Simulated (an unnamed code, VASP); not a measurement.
## BPO4 in two plane-wave programs

One calculation is typed for both programs; each brings its own data sets and cutoff. How far apart do they land?

Method: plane waves, with VASP 6.6.1 beside it; single point at PBEsol, in the unnamed code.

The database entry behind the starting cell is an old determination (1934), so it need not match the best structure at ambient conditions.

## Step 1: Starting point

The structure is tetragonal, space group I-4 (No. 82). Conventional cell: a = 4.332 Å, b = 4.332 Å, c = 6.640 Å, α = 90.00°, β = 90.00°, γ = 90.00°. Nearest to P lie 4 O at 1.54 Å. Nearest to O lie 1 B at 1.44 Å and 1 P at 1.54 Å. Nearest to B lie 4 O at 1.44 Å. Farther neighbours and most contacts between anions are not listed.

## Step 2: unnamed code: single point, PBEsol

The unnamed code runs on its default PAW (the set named soft_2) files.

With cell and atoms fixed, the geometry can't cause a difference; cores, projectors, grids and the points listed under the comparison can.

The input, input.yaml:

```yaml
crystal:
  lattice:
    - [-2.166, 2.166, 3.32]
    - [2.166, -2.166, 3.32]
    - [2.166, 2.166, -3.32]
  atoms:
    - { symbol: P, position: [0.0, 0.0, 0.0] }
    - { symbol: O, position: [0.007, 0.609, 0.878] }
    - { symbol: O, position: [0.871, 0.993, 0.602] }
    - { symbol: O, position: [0.731, 0.129, 0.122] }
    - { symbol: O, position: [0.391, 0.269, 0.398] }
    - { symbol: B, position: [0.75, 0.25, 0.5] }
hamiltonian:
  xc: pbesol
  pseudopotentials: { kind: paw }
kpoints:
  mp_grid: { grid: [8, 8, 8] }
scf:
  occupations: { method: gaussian, width: 0.05 }
  n_extra_bands: 5
output:
  forces: true
  stress: true
  eigenvalues: true
  write_density: true
  write_potential: true
  elf: true
  volumetric_format: npy
```

Command:

```console
> dft run input.yaml --threads 4 --pin off --max-ram 9216MiB --backend cpu --events-out ev --progress --plain --runs-dir out
```

Numbers of over 12 decimals in the logs are rounded to 6 here.

The program printed:

```text
scf.n_extra_bands = 5 over 16 filled bands (N_el = 32.0): the run solves 21 bands
Engine: dft, aarch64-unknown-linux-gnu
Pseudopotentials: kind: paw
Pseudopotential: P, paw, valence charge 5, recommended cutoff 420 eV (normal), P.paw
Pseudopotential: O, paw, valence charge 6, recommended cutoff 420 eV (normal), O.paw
Pseudopotential: B, paw, valence charge 3, recommended cutoff 420 eV (normal), B.paw
Functional definition: PBEsol
  exchange = pbesol_x
  correlation = pbesol_c
Crystal: 6 atoms, lattice volume = 62.304 Å³
Basis set: ecut = 420 eV, 1227 PW (Γ), exchange–correlation on 64×64×64 points (8 copies of the dense FFT grid, shifted against one another)
Bands: 21, of which v1, the nominal top of the filled ones, is band 16 counted from 1 (15 counted from 0)
Symmetry: 4 space group operations
Space group: I-4 (ITA 82), of the structure as read, at distance tolerance 4.0e-5 Å
k-points: 78 of 512 (time reversal used)
Non-local potential: P, projectors of the file, l = 0: 2, l = 1: 2, l = 2: 2
Non-local potential: O, projectors of the file, l = 0: 2, l = 1: 2, l = 2: 1
Non-local potential: B, projectors of the file, l = 0: 2, l = 1: 2, l = 2: 1
PAW form: soft (Blöchl's): semilocal exchange-correlation on the pseudo side does not see the compensation charge
PAW frozen core: P, regenerated for the run's functional, and the local potential with it (the file was generated under x = pbe(κ = 0.804, μ = 0.219515), c = pbe(β = 0.066725))
PAW frozen core: O, regenerated for the run's functional, and the local potential with it (the file was generated under x = pbe(κ = 0.804, μ = 0.219515), c = pbe(β = 0.066725))
PAW frozen core: B, regenerated for the run's functional, and the local potential with it (the file was generated under x = pbe(κ = 0.804, μ = 0.219515), c = pbe(β = 0.066725))
PAW one-centre angular grid: P, 110 points (default); XC on 64 Gauss nodes
PAW one-centre angular grid: O, 110 points (default); XC on 64 Gauss nodes
PAW one-centre angular grid: B, 110 points (default); XC on 64 Gauss nodes
Initial density: superposition of atomic densities (neutral atoms: chi_scale 0, normalization atom), corrected by the library's trained network
Initial wavefunctions: pseudopotential atomic-orbital guess
Functional: x = pbesol(κ = 0.804, μ = 0.123457), c = pbesol(β = 0.046)
SCF iter   1: F=—  HF=-3140.101208 eV  |F-HF|=—  |Δ(HF+E_count)|=         —  Δρ=1.14e-2  dr2=5.58e-2  ethr=1.77e-3  ⟨swp⟩=7.2  Hψ=10691  notcnv=0
preconditioner: auto → none  [insulator: Δε(μ)=7.291 eV  Ē_g=17.467 eV  σ=0.050 eV  W_gap=1.00  n_scr=14 (ndim 8)  ℏωp=26.6 eV  f_vac=0.129  D(μ)=0.00/eV (n_scr^D=0)  ε∞_Penn≈3.3]
SCF iter   2: F=—  HF=-3140.087067 eV  |F-HF|=—  |Δ(HF+E_count)|=   1.41e-2  Δρ=3.64e-3  dr2=4.82e-3  ethr=1.75e-4  ⟨swp⟩=3.1  Hψ=3884  notcnv=0  defer=78
SCF iter   3: F=—  HF=-3140.085758 eV  |F-HF|=—  |Δ(HF+E_count)|=   1.31e-3  Δρ=9.50e-4  dr2=1.97e-4  ethr=1.51e-5  ⟨swp⟩=2.1  Hψ=2737  notcnv=0  defer=78
SCF iter   4: F=—  HF=-3140.085940 eV  |F-HF|=—  |Δ(HF+E_count)|=   1.83e-4  Δρ=2.21e-4  dr2=3.88e-5  ethr=6.16e-7  ⟨swp⟩=2.4  Hψ=2880  notcnv=0  defer=78
SCF iter   5: F=—  HF=-3140.085939 eV  |F-HF|=—  |Δ(HF+E_count)|=   9.86e-7  Δρ=6.64e-5  dr2=1.17e-6  ethr=1.21e-7  ⟨swp⟩=2.1  Hψ=2443  notcnv=0  defer=78
SCF iter   6: F=-3140.085940 eV  HF=-3140.085940 eV  |F-HF|=7.97e-8  |Δ(HF+E_count)|=   7.47e-7  Δρ=1.34e-5  dr2=4.10e-8  ethr=3.13e-10  ⟨swp⟩=16.9  Hψ=14233  notcnv=0
SCF 1 converged in 6 iterations: F = -3140.085940 eV  dr2 = 4.10e-8
  greatest PAW one-centre occupation: 0.865 electrons in one spin orbital (limit 2), on the O atom at site 1 (counted from 0), in its partial waves of l = 0
SCF converged after 6 iterations
Free energy (F): -3140.085940 eV
Harris-Foulkes:  -3140.085940 eV  (|F-HF|=7.97e-8)
Internal energy: -3140.085940 eV  (E = F + TS)
E sigma→0 (E₀):  -3140.085940 eV
Fermi energy:    6.667345 eV
--- Per-component energies (eV) ---
  E_band       = -141.428337
  E_kinetic    = 840.373087
  E_local      = -1984.965901  (includes V_loc(G=0)·N_el)
  E_nonlocal   = 236.140058
  E_hartree    = 700.074757
  E_xc         = -386.340475
  E_vxc        = -475.249404  (∫ρ·V_xc dr)
  E_paw        = -1242.869084  (= ΣΔE_a)
  E_vpaw       = -157.886828  (= ΣTr[D̂ρ^β])
  E_aug_tail   = 0.010186  (compensation charges beyond the density's cutoff)
  E_ewald      = -1302.710527
  E_core_change = 0.201959  (= ΣΔE_core)
  E_smearing   = -0.000000  (= −TS)
  E_closure    = 0.000000  (closes the sum)
  Σ components = -3140.085940   (vs F -3140.085940, Δ=0.00e0)
--- Forces (eV/Å), atoms counted from 1 ---
  atom   1  P      0.00000000    -0.00000000     0.00000000
  atom   2  O      0.83146718     0.33109414     0.96147382
  atom   3  O     -0.33109414     0.83146718    -0.96147382
  atom   4  O     -0.83146718    -0.33109414     0.96147382
  atom   5  O      0.33109414    -0.83146718    -0.96147382
  atom   6  B     -0.00000000     0.00000000     0.00000000
  max |Σ_I F_I| component: 2.22e-16 eV/Å
--- Stress (GPa, compression-positive) ---
        4.720009       0.000023       0.000000
       -0.000023       4.720009       0.000000
        0.000000       0.000000       3.812271
  P = ⅓ Tr σ = 4.4174 GPa (44.174 kbar)
--- Band table (eV; the first three rows and the last of 78) ---
  k-point 0: bands = [... 12 lower, 1.7371, 1.9183, 2.7520, 2.7520, 10.3595, 11.3387, 13.4357, 13.4357, ... 1 higher]
  k-point 1: bands = [... 12 lower, 1.7116, 1.8141, 2.7550, 2.7741, 10.7559, 11.5553, 13.2347, 13.4346, ... 1 higher]
  k-point 2: bands = [... 12 lower, 1.6235, 2.0570, 2.7508, 2.8380, 11.6310, 12.0141, 12.8292, 13.6041, ... 1 higher]
  k-point 77: bands = [... 12 lower, 0.8736, 0.9098, 2.9749, 2.9749, 12.4234, 12.4234, 12.8821, 12.9738, ... 1 higher]
```

Run time: 4.5 s. Hardware: 4 threads of Arm Neoverse V1, shared host; peak memory 0.44 GiB; 17 s of CPU time.

In the SCF lines HF is the Harris–Foulkes energy and dr2 the Hartree energy of the density residual, in eV; the loop may stop once dr2 is under the threshold and the program's other checks hold. Hψ counts applications of the Hamiltonian.

The run ends at a pressure of 4.42 GPa, with forces up to 1.3 eV/Å.

## Step 3: VASP: single point, PBEsol

The same cell, functional, mesh and smearing now go to VASP, with its own data sets and cutoff.

Lines of VASP's logs that name or quote its potential files are left out.

The input, INCAR:

```
SYSTEM = BPO4
PREC = Accurate
ENCUT = 520
EDIFF = 1E-05
NELM = 100
ISMEAR = 0
SIGMA = 0.05
LREAL = .FALSE.
ALGO = Normal
GGA = PS
NBANDS = 22
LORBIT = 11
LWAVE = .FALSE.
LCHARG = .FALSE.
KPAR = 4
```

The input, POSCAR:

```
BPO4
1.0
   -2.1660000000      2.1660000000      3.3200000000
    2.1660000000     -2.1660000000      3.3200000000
    2.1660000000      2.1660000000     -3.3200000000
P O B
1 4 1
Direct
    0.0000000000      0.0000000000      0.0000000000
    0.0070000000      0.6090000000      0.8780000000
    0.8710000000      0.9930000000      0.6020000000
    0.7310000000      0.1290000000      0.1220000000
    0.3910000000      0.2690000000      0.3980000000
    0.7500000000      0.2500000000      0.5000000000
```

The input, KPOINTS:

```
Automatic mesh
0
Gamma
8 8 8
0 0 0
```

Potentials, in the order of the species: P, O and B (PBE family, release 64).

Command:

```console
> mpirun -np 4 vasp_std
```

The program printed:

```text
[banner, memory and clock lines left out]
running    4 mpi-ranks, on    1 nodes
 distrk:  each k-point on    1 cores,    4 groups
 distr:  one band on    1 cores,    1 groups

 POSCAR found type information on POSCAR P O B
 POSCAR found :  3 types and       6 ions
|                                                                             |
|               ----> ADVICE to this user running VASP <----                  |
|                                                                             |
|     You enforced a specific xc type in the INCAR file but a different       |
|     [... a line on the potential file left out ...]
|     I HOPE YOU KNOW WHAT YOU ARE DOING!                                     |
|                                                                             |

 LDA part: xc-table for (Slater+PW92), standard interpolation
 POSCAR, INCAR and KPOINTS ok, starting setup
 FFT: planning ... GRIDC
 FFT: planning ... GRID_SOFT
 FFT: planning ... GRID
 WAVECAR not read
 entering main loop
       N       E                     dE             d eps       ncg     rms          rms(c)
DAV:   1     0.180300450834E+03    0.18030E+03   -0.17587E+04  3440   0.136E+03
DAV:   2    -0.427479595219E+02   -0.22305E+03   -0.21470E+03  4634   0.317E+02
DAV:   3    -0.522166746906E+02   -0.94687E+01   -0.94337E+01  4368   0.682E+01
DAV:   4    -0.523061957498E+02   -0.89521E-01   -0.89481E-01  4194   0.744E+00
DAV:   5    -0.523074528356E+02   -0.12571E-02   -0.12570E-02  4350   0.868E-01    0.227E+01
DAV:   6    -0.478357078220E+02    0.44717E+01   -0.14253E+01  4200   0.265E+01    0.108E+01
DAV:   7    -0.478005199608E+02    0.35188E-01   -0.61653E-01  4362   0.532E+00    0.383E+00
DAV:   8    -0.477828611434E+02    0.17659E-01   -0.33109E-02  4254   0.155E+00    0.948E-01
DAV:   9    -0.477836137502E+02   -0.75261E-03   -0.65341E-03  4278   0.645E-01    0.206E-01
DAV:  10    -0.477840587852E+02   -0.44504E-03   -0.36418E-04  4260   0.135E-01    0.119E-01
DAV:  11    -0.477841512237E+02   -0.92438E-04   -0.58212E-05  4282   0.602E-02    0.205E-02
DAV:  12    -0.477841627964E+02   -0.11573E-04   -0.12170E-05  2864   0.263E-02    0.555E-03
DAV:  13    -0.477841637102E+02   -0.91380E-06   -0.16336E-06  2946   0.901E-03
   1 F= -.47784164E+02 E0= -.47784164E+02  d E =-.243855E-20
```

Parts of OUTCAR (step 3):

```text
ion  position               nearest neighbor table
   1  0.000  0.000  0.000-   2 1.54   4 1.54   5 1.54   3 1.54
   2  0.007  0.609  0.878-   6 1.44   1 1.54
   3  0.871  0.993  0.602-   6 1.44   1 1.54
   4  0.731  0.129  0.122-   6 1.44   1 1.54
   5  0.391  0.269  0.398-   6 1.44   1 1.54
   6  0.750  0.250  0.500-   3 1.44   2 1.44   4 1.44   5 1.44

  LATTYP: Found a body centered tetragonal cell.
 ALAT       =     4.3320000000
 C/A-ratio  =     1.5327793167

 Subroutine GETGRP returns: Found  4 space group operations
 (whereof  4 operations were pure point group operations)

The static configuration has the point symmetry S_4 .

 Found     78 irreducible k-points:

   k-points           NKPTS =     78   k-points in BZ     NKDIM =     78   number of bands    NBANDS=     22

   dimension x,y,z NGX =    36 NGY =   36 NGZ =   36
   dimension x,y,z NGXF=    72 NGYF=   72 NGZF=   72

   ENCUT  =  520.0 eV  38.22 Ry    6.18 a.u.   8.40  8.40  8.40*2*pi/ulx,y,z

   NELECT =      32.0000    total number of electrons

 k-points in reciprocal lattice and weights: Automatic mesh
   0.00000000  0.00000000  0.00000000       0.002
   0.12500000  0.00000000 -0.00000000       0.016
   0.25000000  0.00000000 -0.00000000       0.016
   0.37500000  0.00000000 -0.00000000       0.016
   0.50000000  0.00000000 -0.00000000       0.008
   0.12500000  0.12500000 -0.00000000       0.016
   0.25000000  0.12500000 -0.00000000       0.016
  -0.12500000 -0.25000000  0.00000000       0.016
   0.37500000  0.12500000 -0.00000000       0.016
[...]
-0.37500000 -0.37500000  0.37500000       0.004
   0.50000000  0.50000000  0.50000000       0.002

 average (electrostatic) potential at core
       1 -87.7810       2 -72.8332       3 -72.8332       4 -72.8332       5 -72.8332
       6 -30.7004

 E-fermi :   1.1092

 k-point     1 :       0.0000    0.0000    0.0000
  band No.  band energies     occupation
    ...
     12      -0.4464      2.00000
     13      -0.4464      2.00000
     14      -0.2675      2.00000
     15       0.5857      2.00000
     16       0.5857      2.00000
     17       8.1528      0.00000
     18       9.1282      0.00000
     19      11.2344      0.00000
     20      11.2344      0.00000
     21      12.6019      0.00000
    ...

 k-point     2 :       0.1250    0.0000   -0.0000
  band No.  band energies     occupation
    ...
     12      -0.6294      2.00000
     13      -0.4377      2.00000
     14      -0.3381      2.00000
     15       0.5573      2.00000
     16       0.6200      2.00000
     17       8.4350      0.00000
     18       9.3064      0.00000
     19      11.0511      0.00000
     20      11.2159      0.00000
     21      12.5701      0.00000
    ...

 k-point     3 :       0.2500    0.0000   -0.0000
  band No.  band energies     occupation
    ...
     12      -0.8191      2.00000
     13      -0.4348      2.00000
     14      -0.2651      2.00000
     15       0.4818      2.00000
     16       0.6996      2.00000
     17       9.0409      0.00000
     18       9.7689      0.00000
     19      10.7250      0.00000
     20      11.2038      0.00000
     21      12.5398      0.00000
    ...

  Total        1.7893944      1.7893944      1.4902708     -0.0000000     -0.0000000      0.0000000
  in kB       46.0152378     46.0152378     38.3231151     -0.0000001     -0.0000000      0.0000000
  external PRESSURE =      43.4511969 kB  Pullay stress =       0.0000000 kB

  energy-cutoff  :      520.00
  volume of cell :       62.30
      direct lattice vectors                 reciprocal lattice vectors
    -2.166000000  2.166000000  3.320000000     0.000000000  0.230840259  0.150602410
     2.166000000 -2.166000000  3.320000000     0.230840259  0.000000000  0.150602410
     2.166000000  2.166000000 -3.320000000     0.230840259  0.230840259  0.000000000

 POSITION                                       TOTAL-FORCE (eV/Angst)
 -----------------------------------------------------------------------------------
      0.00000      0.00000      0.00000         0.000000     -0.000000      0.000000
      3.20568      0.59782     -0.86984         0.887471      0.302716      1.004065
      1.56818      1.03968      4.18984        -0.302716      0.887471     -1.004065
     -1.03968      1.56818      2.45016        -0.887471     -0.302716      1.004065
      0.59782      1.12632      0.86984         0.302716     -0.887471     -1.004065
      0.00000      2.16600      1.66000         0.000000     -0.000000      0.000000
 -----------------------------------------------------------------------------------
    total drift:                               -0.000001     -0.000001     -0.000001

  FREE ENERGIE OF THE ION-ELECTRON SYSTEM (eV)
  ---------------------------------------------------
  free  energy   TOTEN  =       -47.7841637102 eV

  energy  without entropy=      -47.7841637102  energy(sigma->0) =      -47.78416371

 total charge
# of ion       s       p       d       tot
------------------------------------------
    1        0.901   1.498   0.000   2.399
    2        1.555   3.692   0.000   5.247
    3        1.555   3.692   0.000   5.247
    4        1.555   3.692   0.000   5.247
    5        1.555   3.692   0.000   5.247
    6        0.675   1.408   0.000   2.083
--------------------------------------------------
tot          7.796  17.673   0.000  25.469

[... 3 further parts left out ...]
```

The run ends at a pressure of 4.35 GPa, with forces up to 1.4 eV/Å.

## Step 4: Comparison

Known differences besides the potentials themselves: the cutoff is 420 eV in the unnamed code and 520 eV in VASP; the unnamed code makes its cores anew for this functional, VASP keeps those of its PBE data sets; VASP leaves aspherical gradient terms in its spheres out (LASPH is not set), the unnamed code keeps them. Total energies have different zeros and are not compared.

Both answers:

```
                                        quantity  unnamed  VASP  difference
                                  pressure (GPa)    4.42   4.35       +0.07
pressure without the unnamed code's Pulay correction (GPa)    3.59   4.35       -0.75
                          gap on the k mesh (eV)   7.385  7.353      +0.031
```

Forces (eV/Å; atoms numbered as in POSCAR):

```
atom        unnamed x, y, z           VASP x, y, z
  P1    0.000, 0.000, 0.000    0.000, 0.000, 0.000
  O2    0.831, 0.331, 0.961    0.887, 0.303, 1.004
  O3  -0.331, 0.831, -0.961  -0.303, 0.887, -1.004
  O4  -0.831, -0.331, 0.961  -0.887, -0.303, 1.004
  O5  0.331, -0.831, -0.961  0.303, -0.887, -1.004
  B6    0.000, 0.000, 0.000    0.000, 0.000, 0.000
```

The forces differ by 36 meV/Å r.m.s., which is 5.5 % of the r.m.s. force of 0.65 eV/Å (both taken over all components). A gap on the mesh is an upper bound, since the band edges may lie between its points. The unnamed code's pressure holds a Pulay correction of 0.82 GPa; VASP's holds none.

## Step 5: Other set-ups

Further runs change the set-up of one program: the unnamed code's method, potentials or start, or VASP's data sets, cutoff or form of LDA. The table gives the unnamed code less VASP for each quantity, since a change that brings one quantity closer may part another.

```
                                        run  r.m.s. force difference (meV/Å)  pressure (GPa)  gap on the k mesh (eV)  pressure without the unnamed code's Pulay correction (GPa)
                                   as above                               36           0.072                   0.031                                             -0.75
                       cores kept as stored                               46            0.29                   0.034                                             -0.51
   unnamed's larger PAW set (cutoff 900 eV)                               39            0.20                   0.036                                              0.12
norm-conserving potentials (cutoff 1143 eV)                               43           -0.99                   0.063
```

Wall times of the further runs, in the table's order: the unnamed code 3.1 s, the unnamed code 13 s and the unnamed code 15 s, on 4 threads of Arm Neoverse V1, shared host.

## Step 6: Results

| Property | Result |
| --- | --- |
| r.m.s. force difference (single point, PBEsol) | 5.5 % of the r.m.s. force |

**Reading.** The r.m.s. force difference is 5.5 % of the r.m.s. force (single point, PBEsol), beyond the 3 % picked in this series as the mark of a large difference. Single point, PBEsol, cores kept as stored: r.m.s. force difference goes from 36 to 46 meV/Å; the difference in pressure goes from 0.072 to 0.29 GPa; the difference in pressure without the unnamed code's Pulay correction goes from -0.75 to -0.51 GPa. Single point, PBEsol, the unnamed code's larger PAW set (cutoff 900 eV): the difference in pressure goes from 0.072 to 0.20 GPa; the difference in pressure without the unnamed code's Pulay correction goes from -0.75 to 0.12 GPa. Single point, PBEsol, norm-conserving potentials (cutoff 1143 eV): the difference in pressure goes from 0.072 to -0.99 GPa; the difference in gap on the k mesh goes from 0.031 to 0.063 eV. 1 further run of this series is not shown here. How closely two codes agree says nothing of how well the functional describes the real material.

[Lines on the potential files, build, host, timing and source positions are cut from VASP's logs without a mark.]

[Logs are printed without paths, hosts, clocks, repeated set-up lines and the standing remarks that a program may print on its own settings, such as how far it seeks lower states.]

[Hosts, paths, dates, database ids (printed as entryN), source tags and the programs' standing remarks are cut or masked in the printed files.]
